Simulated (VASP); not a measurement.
**A VASP study of Nb2Cu3O8 (LDA): structure first, properties next**

What structure and properties does LDA give Nb2Cu3O8, and how near are they to the measured ones? The steps: first try, full relaxation (LDA), second relaxation, density, ELF and potential (LDA), band structure (LDA), total and projected DOS (LDA), field gradients at the nuclei (LDA) and independent-particle dielectric function (LDA). The start is a computed cell from the Materials Project.

Main program and level: VASP 6.6.1; LDA, no spin polarisation; plane waves and PAW (Nb_sv, Cu, O).

**Measured values to reproduce.**

“Cu3Nb2O8: a multiferroic with chiral coupling to the crystal structure” (2011, arxiv:1106.4699) reports for Cu3Nb2O8, triclinic, Cu3NbTaO8 type, by single crystal X-ray diffraction (floating-zone single crystal, 300 K): lattice constant a 5.1829 ± 0.0005 Å; lattice constant b 5.4857 ± 0.0007 Å; lattice constant c 6.0144 ± 0.0007 Å.

Report form: the programs' logs are mostly left out.

## 1. The structure

The cell holds 13 atoms: 2 Nb, 3 Cu and 8 O. Cell: a = 5.259 Å, b = 5.526 Å, c = 6.214 Å, α = 73.5°, β = 81.8°, γ = 66.7°.

Structure file:

```cif
data_structure
_symmetry_space_group_name_H-M 'P 1'
_symmetry_Int_Tables_number 1
_cell_length_a 5.2590
_cell_length_b 5.5257
_cell_length_c 6.2142
_cell_angle_alpha 73.526
_cell_angle_beta 81.791
_cell_angle_gamma 66.661
_cell_volume 158.91
loop_
_atom_site_label
_atom_site_type_symbol
_atom_site_fract_x
_atom_site_fract_y
_atom_site_fract_z
_atom_site_occupancy
Nb1 Nb 0.78178 0.45798 0.34607 1
Nb2 Nb 0.21822 0.54202 0.65393 1
Cu3 Cu 0.00000 0.00000 0.00000 1
Cu4 Cu 0.53631 0.93312 0.75356 1
Cu5 Cu 0.46369 0.06688 0.24644 1
O6 O 0.76125 0.79961 0.10716 1
O7 O 0.23875 0.20039 0.89284 1
O8 O 0.73722 0.25431 0.16708 1
O9 O 0.26278 0.74569 0.83292 1
O10 O 0.63104 0.26257 0.62411 1
O11 O 0.36896 0.73743 0.37589 1
O12 O 0.83003 0.68577 0.60115 1
O13 O 0.16997 0.31423 0.39885 1
```

## 2. First try

This run is made with a changed input; what comes of it follows.

The input, INCAR:

```
SYSTEM = Nb2Cu3O8
PREC = Accurate
ENCUT = 520
EDIFF = 1E-06
NELM = 79
ISMEAR = 0
SIGMA = 0.05
LREAL = .FALSE.
ALGO = Normal
GGA = CA
NBANDS = 66
LASPH = .TRUE.
LORBIT = 11
LWAVE = .FALSE.
LCHARG = .FALSE.
KPAR = 8
IBRION = 1
NSW = 30
ISIF = 3
EDIFFG = -0.01
POTIM = 2
```

The input, POSCAR:

```
Nb2Cu3O8
1.0
    5.2589878548      0.0000000000      0.0000000000
    2.1890820587      5.0735704992      0.0000000000
    0.8872636750      1.5364418963      5.9555688521
Nb Cu O
2 3 8
Direct
    0.7817840000      0.4579770000      0.3460740000
    0.2182160000      0.5420230000      0.6539260000
    0.0000000000      0.0000000000      0.0000000000
    0.5363110000      0.9331160000      0.7535590000
    0.4636890000      0.0668840000      0.2464410000
    0.7612500000      0.7996060000      0.1071560000
    0.2387500000      0.2003940000      0.8928440000
    0.7372160000      0.2543130000      0.1670830000
    0.2627840000      0.7456870000      0.8329170000
    0.6310410000      0.2625690000      0.6241130000
    0.3689590000      0.7374310000      0.3758870000
    0.8300330000      0.6857730000      0.6011530000
    0.1699670000      0.3142270000      0.3988470000
```

The input, KPOINTS:

```
Automatic mesh
0
Gamma
5 5 4
0 0 0
```

PAW data sets: Nb_sv, Cu and O (LDA family, release 64).

Command:

```
$ mpirun -np 8 vasp_std
```

Run time: 4.2 min. Hardware: 8 MPI ranks of Intel Xeon Platinum 8259CL at 2.50GHz (Skylake/Cascade Lake), shared host; peak memory 4.5 GiB.

The run was stopped at its time limit, by a STOPCAR file.

By then 1 ionic step had been finished.

The fault in the input: ionic step far too long (POTIM = 2.0 and IBRION = 1). Lower POTIM, or use IBRION = 2.

## 3. Full relaxation (LDA)

The start need not lie at this functional's minimum. ISIF = 3 frees volume, shape and positions, and EDIFFG sets the threshold on forces and stress at which the search stops.

Changes to INCAR since step 2:

```diff
@@ -4,3 +4,3 @@
 EDIFF = 1E-06
-NELM = 79
+NELM = 100
 ISMEAR = 0
@@ -16,6 +16,5 @@
 KPAR = 8
-IBRION = 1
-NSW = 30
+IBRION = 2
+NSW = 60
 ISIF = 3
 EDIFFG = -0.01
-POTIM = 2
```

POSCAR is that of step 2.

KPOINTS is that of step 2.

Command:

```
$ mpirun -np 8 vasp_std
```

Elapsed: 34 min, on 8 MPI ranks; peak memory 4.5 GiB.

This run has no spin polarisation, although Cu can carry a moment. Its electron count is odd, so without a moment it is a metal by construction. The k-mesh is coarse for a metal. After so large a change of volume the plane waves of the start cell no longer fit, so the final stress carries a basis-set error. Oxides and halides of Cu are often magnetic insulators, and a metal at this level, without U or exact exchange, may be an artefact. The run keeps the 2 symmetry operations of its start, so it cannot find a distortion of lower symmetry.

The steps of the relaxation (22 of 37):

```tsv
step	energy less that of the first step (eV)	largest force (eV/Å)	pressure (GPa)	volume (Å³)
1	0.0000	0.5512	-14.05	158.91
3	-0.5259	0.7588	-0.77	148.64
4	-0.5262	0.7785	-0.43	148.42
6	-0.5942	0.3450	-0.14	146.63
8	-0.6353	0.3921	-0.44	145.35
10	-0.6721	0.2693	0.51	143.44
11	-0.6897	0.2319	-0.68	143.44
13	-0.7007	0.0896	0.29	142.38
15	-0.7038	0.0531	-0.05	142.53
16	-0.7042	0.1175	-0.15	142.54
18	-0.7054	0.0859	0.17	142.33
20	-0.7063	0.0634	-0.04	142.45
22	-0.7074	0.0551	-0.05	142.51
23	-0.7078	0.0415	0.00	142.47
25	-0.7082	0.0267	0.01	142.45
27	-0.7085	0.0187	-0.10	142.49
28	-0.7085	0.0185	-0.10	142.50
30	-0.7086	0.0212	0.04	142.39
32	-0.7087	0.0163	-0.02	142.38
34	-0.7087	0.0186	-0.02	142.37
35	-0.7088	0.0166	0.02	142.34
37	-0.7088	0.0071	-0.02	142.34
```

```tsv
cell as run	before	after	change
a (Å)	5.259	5.170	-1.7 %
b (Å)	5.526	5.385	-2.5 %
c (Å)	6.214	5.845	-5.9 %
α (°)	73.53	73.27	-0.4 %
β (°)	81.79	82.54	+0.9 %
γ (°)	66.66	65.99	-1.0 %
volume (Å³/atom)	12.22	10.95	-10.4 %
```

The atoms that moved most (Å, as changes of fractional coordinates times the final cell):

```tsv
atom	dx	dy	dz	length
O11	-0.048	-0.025	-0.085	0.101
O10	0.048	0.025	0.085	0.101
O6	0.005	-0.011	-0.092	0.093
O7	-0.005	0.011	0.092	0.093
Cu4	0.038	-0.023	0.037	0.058
Cu5	-0.038	0.023	-0.037	0.058
O8	-0.003	-0.046	0.013	0.048
O9	0.003	0.046	-0.013	0.048
```

Final coordinates:

```cif
data_structure
_symmetry_space_group_name_H-M 'P 1'
_symmetry_Int_Tables_number 1
_cell_length_a 5.1701
_cell_length_b 5.3849
_cell_length_c 5.8449
_cell_angle_alpha 73.266
_cell_angle_beta 82.536
_cell_angle_gamma 65.993
_cell_volume 142.34
loop_
_atom_site_label
_atom_site_type_symbol
_atom_site_fract_x
_atom_site_fract_y
_atom_site_fract_z
_atom_site_occupancy
Nb1 Nb 0.77887 0.46331 0.34870 1
Nb2 Nb 0.22113 0.53669 0.65130 1
Cu3 Cu 0.00000 0.00000 0.00000 1
Cu4 Cu 0.54544 0.92632 0.76030 1
Cu5 Cu 0.45456 0.07368 0.23970 1
O6 O 0.76361 0.80244 0.09076 1
O7 O 0.23639 0.19756 0.90924 1
O8 O 0.74050 0.24423 0.16934 1
O9 O 0.25950 0.75577 0.83066 1
O10 O 0.63761 0.26305 0.63944 1
O11 O 0.36239 0.73695 0.36056 1
O12 O 0.82629 0.68329 0.59875 1
O13 O 0.17371 0.31671 0.40125 1
```

Numbers from this step:

| Item | Value |
| --- | --- |
| electrons | 107 |
| bands | 66 |
| irreducible k-points | 51 |
| symmetry operations | 2 |
| free energy (TOTEN) | -104.1100 eV |
| energy at zero smearing | -104.1051 eV |
| Fermi energy | 5.418 eV |
| pressure | -0.02302 GPa |
| metallic | yes |
| SCF cycles over all ionic steps | 368 |

It ends with a largest force of 0.007 eV/Å and a pressure of -0.02 GPa.

## 4. Second relaxation

A relaxation keeps the plane waves of the cell it began with, so it is repeated from the new cell, on a basis made for it.

INCAR is that of step 3.

The input, POSCAR:

```
Nb2Cu3O8
1.0
    5.1697097162      0.0199800688     -0.0561104239
    2.1717378808      4.9275240061     -0.0161874617
    0.8142109711      1.4986574467      5.5905710105
Nb Cu O
2 3 8
Direct
    0.7788700959      0.4633087257      0.3486995429
    0.2211299041      0.5366912743      0.6513004571
    0.0000000000      0.0000000000      0.0000000000
    0.5454367150      0.9263163861      0.7603035232
    0.4545632850      0.0736836139      0.2396964768
    0.7636097295      0.8024417003      0.0907612954
    0.2363902705      0.1975582997      0.9092387046
    0.7404988084      0.2442264772      0.1693401742
    0.2595011916      0.7557735228      0.8306598258
    0.6376127278      0.2630545038      0.6394391332
    0.3623872722      0.7369454962      0.3605608668
    0.8262860872      0.6832949639      0.5987529352
    0.1737139128      0.3167050361      0.4012470648
```

KPOINTS is that of step 3.

Command:

```
$ mpirun -np 8 vasp_std
```

Wall time 1.9 min (8 MPI ranks); peak memory 4.1 GiB.

Little changed from the start: no atom moved by 0.005 Å and no cell edge by 0.1 %.

This step gave:

```yaml
free_energy_toten: -104.0847 eV
energy_at_zero_smearing: -104.0798 eV
fermi_energy: 5.419 eV
pressure: 0.05229 GPa
scf_cycles_over_all_ionic_steps: 22
```

It ends with a largest force of 0.007 eV/Å and a pressure of 0.05 GPa. The volume moved by under 0.01 %: the run met its threshold at the first step.

## 5. Density, ELF and potential (LDA)

The relaxed cell gets a fresh self-consistent run, on a basis set for its own volume, to fix the density and to check the remaining stress.

Changes to INCAR since step 4:

```diff
@@ -14,7 +14,5 @@
 LWAVE = .FALSE.
-LCHARG = .FALSE.
-KPAR = 8
-IBRION = 2
-NSW = 60
-ISIF = 3
-EDIFFG = -0.01
+LCHARG = .TRUE.
+ISIF = 2
+LELF = .TRUE.
+LVHAR = .TRUE.
```

POSCAR is that of step 4.

KPOINTS is that of step 4.

Command:

```
$ mpirun -np 8 vasp_std
```

Run time: 2.1 min. Hardware: 8 MPI ranks; peak memory 1.8 GiB.

Numbers from this step:

- SCF cycles: 21
- bands: 72
- pressure: 0.05424 GPa

Valence electrons inside each PAW sphere by angular momentum. Sphere charges, by row:

```tsv
atom	s (e)	p (e)	d (e)	tot (e)
Nb1	2.219	6.138	2.193	10.55
Nb2	2.219	6.138	2.193	10.55
Cu3	0.415	0.489	9.11	10.01
Cu4	0.356	0.417	9.163	9.936
Cu5	0.356	0.417	9.163	9.936
O6	1.563	3.441	0	5.003
O7	1.563	3.441	0	5.003
O8	1.563	3.451	0	5.014
O9	1.563	3.451	0	5.014
O10	1.562	3.466	0	5.027
O11	1.562	3.466	0	5.027
O12	1.559	3.47	0	5.029
O13	1.559	3.47	0	5.029
```

Valence density in the bc plane at fractional x = 0.221, with atoms of Nb and O within 0.2 Å of it. It is the smooth field of the valence electrons, not physical close to the nuclei.

Ten even steps from '_' (0.0 e/Å³) to '@' (6.9 e/Å³), each cell a mean:
```
__::##%%--__________......____
__..**@@++..________--**==..__
____::==--..______..==%%##::__
______......::----::::++++::__
__________..--##%%==......____
____________--%%@@##::________
____________..==**++::________
______......__..::::..________
____..--**==..________..______
______--%%**::________....____
______..--==..________....____
__________..__________________
______________________________
______________________________
______________________________
__..::::______________________
```
Columns run along b (5.4 Å), rows up along c (5.8 Å). Atoms in or near the plane, at fractional coordinates: Nb at (0.54, 0.65), O at (0.20, 0.91), O at (0.76, 0.83).

ELF in the bc plane at fractional x = 0.221, with atoms of Nb and O within 0.2 Å of it. It is the smooth field of the valence electrons, not physical close to the nuclei.

Values, 16 rows by 15 columns, each cell a mean:
```
0.34 0.75 0.70 0.65 0.81 0.69 0.25 0.09 0.31 0.65 0.78 0.77 0.59 0.24 0.11
0.23 0.69 0.68 0.52 0.77 0.74 0.28 0.10 0.29 0.71 0.81 0.72 0.77 0.60 0.17
0.12 0.45 0.74 0.77 0.81 0.56 0.26 0.28 0.26 0.50 0.78 0.58 0.66 0.76 0.37
0.10 0.16 0.45 0.65 0.61 0.33 0.49 0.66 0.60 0.40 0.61 0.76 0.78 0.79 0.49
0.09 0.05 0.12 0.22 0.22 0.29 0.64 0.72 0.72 0.63 0.39 0.59 0.77 0.72 0.42
0.05 0.04 0.06 0.10 0.10 0.23 0.65 0.73 0.72 0.72 0.51 0.24 0.38 0.40 0.20
0.03 0.10 0.28 0.43 0.39 0.20 0.46 0.72 0.72 0.72 0.53 0.16 0.10 0.09 0.04
0.04 0.25 0.61 0.79 0.81 0.64 0.28 0.38 0.55 0.51 0.30 0.22 0.25 0.15 0.04
0.05 0.28 0.69 0.80 0.74 0.82 0.68 0.24 0.12 0.18 0.39 0.63 0.69 0.50 0.15
0.07 0.18 0.58 0.78 0.64 0.72 0.80 0.46 0.12 0.24 0.64 0.80 0.81 0.70 0.33
0.10 0.11 0.30 0.65 0.77 0.79 0.79 0.51 0.12 0.17 0.59 0.78 0.81 0.73 0.42
0.11 0.11 0.14 0.28 0.56 0.69 0.65 0.40 0.09 0.07 0.34 0.59 0.67 0.58 0.32
0.08 0.10 0.11 0.12 0.18 0.30 0.31 0.18 0.04 0.02 0.09 0.20 0.26 0.23 0.13
0.08 0.11 0.13 0.11 0.09 0.08 0.07 0.04 0.01 0.02 0.03 0.05 0.07 0.07 0.07
0.17 0.38 0.48 0.41 0.24 0.09 0.03 0.02 0.03 0.07 0.10 0.09 0.10 0.11 0.10
0.30 0.69 0.81 0.81 0.70 0.38 0.10 0.04 0.13 0.34 0.43 0.34 0.18 0.12 0.12
```
Columns run along b (5.4 Å), rows up along c (5.8 Å). Atoms in or near the plane, at fractional coordinates: Nb at (0.54, 0.65), O at (0.20, 0.91), O at (0.76, 0.83).

Electrostatic potential energy in the bc plane at fractional x = 0.221, with atoms of Nb and O within 0.2 Å of it. With pseudopotentials it is smooth inside the atoms' cores, unlike the true potential.

Values in eV, 16 rows by 15 columns, each cell a mean:
```
 -1 -16 -49 -52 -26   2   3   4   4   3  -2  -7  -2  -1  -1
  1 -10 -46 -54 -44  -4  -1  -1   0  -1 -27 -46 -32  -5   0
  2   0 -15 -34 -26  -7 -13 -19 -14  -7 -31 -53 -51 -17   1
  4   3   2  -2  -4 -14 -39 -52 -49 -31 -17 -36 -38 -12   2
  4   4   4   2  -1 -20 -53 -64 -64 -57 -26  -8  -5   1   4
  5   5   4   3   0 -15 -50 -64 -65 -65 -41  -9   1   4   5
  5   5   5   3   1  -5 -30 -56 -64 -62 -40 -10   1   4   5
  5   5   3  -3  -8  -3  -7 -25 -40 -40 -22  -5   1   4   5
  5   4  -1 -28 -49 -30  -5  -3  -6  -8  -5  -3   1   4   5
  4   3  -1 -28 -55 -48 -12   1   2   1   0  -5  -4   2   4
  3   2   1  -7 -29 -31  -7   3   5   4   3  -1  -3   1   4
  3   2   0   0  -1  -2   2   5   5   5   5   3   2   3   4
  3   2   1   1   2   3   5   5   6   6   5   5   4   4   4
  3   3   2   2   3   4   5   5   6   6   5   4   3   3   3
  2   2   2   2   4   5   5   5   6   6   5   4   2   1   1
  0  -3 -15 -12   1   4   5   5   5   5   4   3   1  -1  -1
```
Columns run along b (5.4 Å; values clipped at the 3rd and 97th percentile), rows up along c (5.8 Å). Atoms in or near the plane, at fractional coordinates: Nb at (0.54, 0.65), O at (0.20, 0.91), O at (0.76, 0.83).

In this run the pressure is 0.05 GPa, small enough to go on.

## 6. Band structure (LDA)

Levels along the symmetry lines show where the bands peak and cross; KPOINTS_OPT computes them in the converged potential.

The input, INCAR:

```
SYSTEM = Nb2Cu3O8
PREC = Accurate
ENCUT = 520
EDIFF = 1E-06
NELM = 100
ISMEAR = 0
SIGMA = 0.05
LREAL = .FALSE.
ALGO = Normal
GGA = CA
NBANDS = 83
LASPH = .TRUE.
LORBIT = 11
LWAVE = .FALSE.
LCHARG = .FALSE.
KPAR = 8
```

POSCAR is that of step 5.

KPOINTS is that of step 5.

The input, KPOINTS_OPT:

```
Line mode
12
Line-mode
Reciprocal
  0.00000000   0.00000000   0.50000000 X
  0.00000000   0.00000000   0.00000000 GAMMA

  0.00000000   0.00000000   0.00000000 GAMMA
  0.50000000   0.00000000   0.00000000 Y

  0.50000000   0.00000000   0.50000000 L
  0.00000000   0.00000000   0.00000000 GAMMA

  0.00000000   0.00000000   0.00000000 GAMMA
  0.00000000   0.50000000   0.00000000 Z

  0.00000000   0.50000000   0.50000000 N
  0.00000000   0.00000000   0.00000000 GAMMA

  0.00000000   0.00000000   0.00000000 GAMMA
  0.50000000   0.50000000   0.00000000 M

  0.50000000   0.50000000   0.50000000 R
  0.00000000   0.00000000   0.00000000 GAMMA
```

Command:

```
$ mpirun -np 8 vasp_std
```

Run time: 3.8 min. Hardware: 8 MPI ranks; peak memory 6.8 GiB; 31 min of CPU time.

Spin-orbit coupling is off here; it would split degenerate levels.

This step gave:

* bands: 83
* pressure: 0.05038 GPa

The electronic bands at the labelled points (eV, zero at the Fermi level; # counts the bands kept):

```tsv
point	#35	#36	#37	#38	#39	#40	#41	#42
X	-0.81	-0.52	-0.28	-0.06	0.31	2.68	2.69	2.82
0.45 of the way	-0.70	-0.48	-0.28	-0.01	0.20	2.60	2.73	2.84
Γ	-0.65	-0.38	-0.14	-0.05	0.10	2.51	2.76	2.98
0.55 of the way	-0.69	-0.52	-0.28	0.16	0.43	2.47	2.64	2.82
Y	-0.71	-0.54	-0.22	0.27	0.42	2.37	2.56	2.93
jump to L	-0.76	-0.62	-0.34	-0.18	0.42	2.29	2.32	2.95
0.45 of the way	-0.80	-0.50	-0.25	-0.07	0.27	2.40	2.59	2.83
Γ	-0.65	-0.38	-0.14	-0.05	0.10	2.51	2.76	2.98
0.45 of the way	-0.75	-0.45	-0.37	0.00	0.07	2.53	2.75	3.02
Z	-0.82	-0.52	-0.48	-0.32	0.14	2.69	2.84	2.88
jump to N	-0.78	-0.66	-0.58	-0.11	0.15	2.64	2.74	2.91
0.45 of the way	-0.74	-0.61	-0.43	-0.01	0.19	2.60	2.75	2.95
Γ	-0.65	-0.38	-0.14	-0.05	0.10	2.51	2.76	2.98
0.45 of the way	-0.77	-0.39	-0.22	-0.03	0.29	2.38	2.62	2.98
M	-0.98	-0.55	-0.21	-0.07	0.53	2.44	2.49	2.53
jump to R	-0.78	-0.55	-0.12	0.18	0.38	2.56	2.73	2.81
0.55 of the way	-0.71	-0.41	-0.13	0.04	0.07	2.48	2.68	3.00
Γ	-0.65	-0.38	-0.14	-0.05	0.10	2.51	2.76	2.98
```

Of the projections kept (Nb, Cu, O), the largest for each band there; the rest of the weight can lie on other orbitals:

```tsv
point	#35	#36	#37	#38	#39	#40	#41	#42
X	Cu 0.71	Cu 0.76	Cu 0.60	Cu 0.59	Cu 0.52	Nb 0.79	Nb 0.76	Nb 0.69
Γ	Cu 0.64	Cu 0.72	Cu 0.55	Cu 0.64	Cu 0.57	Nb 0.75	Nb 0.79	Nb 0.66
Y	Cu 0.62	Cu 0.69	Cu 0.65	Cu 0.58	Cu 0.51	Nb 0.71	Nb 0.81	Nb 0.70
L	Cu 0.69	Cu 0.77	Cu 0.58	Cu 0.67	Cu 0.55	Nb 0.76	Nb 0.81	Nb 0.76
Γ	Cu 0.64	Cu 0.72	Cu 0.55	Cu 0.64	Cu 0.57	Nb 0.75	Nb 0.79	Nb 0.66
Z	Cu 0.66	Cu 0.76	Cu 0.67	Cu 0.60	Cu 0.53	Nb 0.67	Nb 0.74	Nb 0.76
```

There is no gap at this level.

## 7. Total and projected DOS (LDA)

Here the states are counted by energy and projected on the atoms. The mesh is finer than in the run before.

Changes to INCAR since step 6:

```diff
@@ -5,3 +5,3 @@
 NELM = 100
-ISMEAR = 0
+ISMEAR = -5
 SIGMA = 0.05
@@ -16 +16,2 @@
 KPAR = 8
+NEDOS = 2001
```

POSCAR is that of step 6.

The input, KPOINTS:

```
Automatic mesh
0
Gamma
7 7 6
0 0 0
```

Command:

```
$ mpirun -np 8 vasp_std
```

The job ended after 5.9 min (8 MPI ranks; peak memory 9.4 GiB; 47 min of CPU time).

The DOS at the Fermi level is high for the number of transition-metal atoms. It is one value on this mesh and may be a narrow spike; if it stands, a magnetic instability is possible, which a run without spin can't show. With tetrahedra the forces and stress of a metal are not exact derivatives of the energy.

This step gave:

```
SCF cycles             : 23
irreducible k-points   : 148
free energy (TOTEN)    : -104.0793 eV
Fermi energy           : 5.420 eV
pressure               : 0.05309 GPa
DOS at the Fermi level : 10.06 states/eV/cell
```

The density of states has structure finer than the step of the table below, so its rows give means over 0.5 eV, whole bins alone (the curve runs from -12.0 to 4.14 eV). Peaks (eV: height): total -3.45: 14.0, -2.12: 15.5, -1.57: 25.9, 2.96: 14.0; Cu d -2.12: 11.9, -1.57: 19.5, -0.79: 6.34, -0.56: 7.40; O p -3.84: 6.20, -3.45: 7.10, -2.90: 7.28, -2.67: 6.42; Nb d 2.57: 5.96, 2.96: 8.31, 3.28: 6.70, 3.51: 6.32; Cu p -6.27: 0.317, -6.11: 0.351, -5.80: 0.326, -5.25: 0.290.

States under -12.0 eV and over 4.1 eV are left out. Density of states against energy, zero at the Fermi level; means over each step; values in states/eV/cell:

```tsv
energy (eV)	total	Cu d	O p	Nb d	Cu p	Cu s	O s
-8.0	0	0	0	0	0	0	0
-7.5	0.472	0.0274	0.209	0.0663	0.00411	0.0439	0.00182
-7.0	6.78	0.541	2.99	0.791	0.0719	0.528	0.0341
-6.5	7.96	0.821	3.57	1.00	0.195	0.281	0.0367
-6.0	11.7	1.67	5.23	1.25	0.303	0.153	0.0477
-5.5	11.3	1.96	5.08	1.01	0.270	0.117	0.0483
-5.0	9.27	1.69	4.27	0.678	0.204	0.112	0.0541
-4.5	8.47	1.72	3.97	0.399	0.167	0.0878	0.0524
-4.0	11.0	2.18	5.34	0.425	0.224	0.0836	0.0661
-3.5	11.7	2.39	5.87	0.420	0.227	0.0560	0.0532
-3.0	12.1	2.48	6.36	0.328	0.213	0.0561	0.0401
-2.5	7.11	2.66	3.00	0.126	0.0719	0.0296	0.0166
-2.0	13.1	10.0	1.67	0.278	0.0571	0.0775	0.0262
-1.5	19.1	14.0	2.93	0.503	0.0706	0.147	0.0424
-1.0	8.91	5.65	2.05	0.219	0.0676	0.0486	0.0318
-0.5	7.91	4.90	1.77	0.356	0.0419	0.0345	0.111
0.0	7.04	3.70	2.05	0.412	0.0222	0.0235	0.128
0.5	2.22	1.06	0.767	0.110	0.00502	0.00602	0.0188
1.0	0	0	0	0	0	0	0
1.5	0	0	0	0	0	0	0
2.0	0.129	0.00206	0.0120	0.0836	0.00120	0.00504	1.0e-3
2.5	7.21	0.178	0.998	4.44	0.0936	0.162	0.0479
3.0	10.5	0.335	1.95	6.18	0.137	0.0976	0.0465
3.5	6.23	0.208	1.35	3.64	0.0471	0.0285	0.0215
```

The finer mesh and the other smearing move the Fermi level by +0.00 eV from the 5×5×4 run, a small shift, which tests the Fermi level alone. Of the states within 0.3 eV of the Fermi level, the largest shares in the PAW spheres are Cu d 53 %, O p 29 % and Nb d 6 %. The rest lies in smaller channels or between the spheres.

[end of part 1 of 2]

[Lines on the potential files, build, host, timing and source positions are cut from VASP's logs without a mark.]

[Logs are printed without paths, hosts, clocks, repeated set-up lines and the standing remarks that a program may print on its own settings, such as how far it seeks lower states.]

[Hosts, paths, dates, database ids (printed as entryN), source tags and the programs' standing remarks are cut or masked in the printed files.]

[A measured line is paired with the nearest computed mode of its activity, which favours agreement.]

[In band tables of VASP the shares of atoms and orbitals are scaled to a sum of 1 inside the atoms' spheres.]
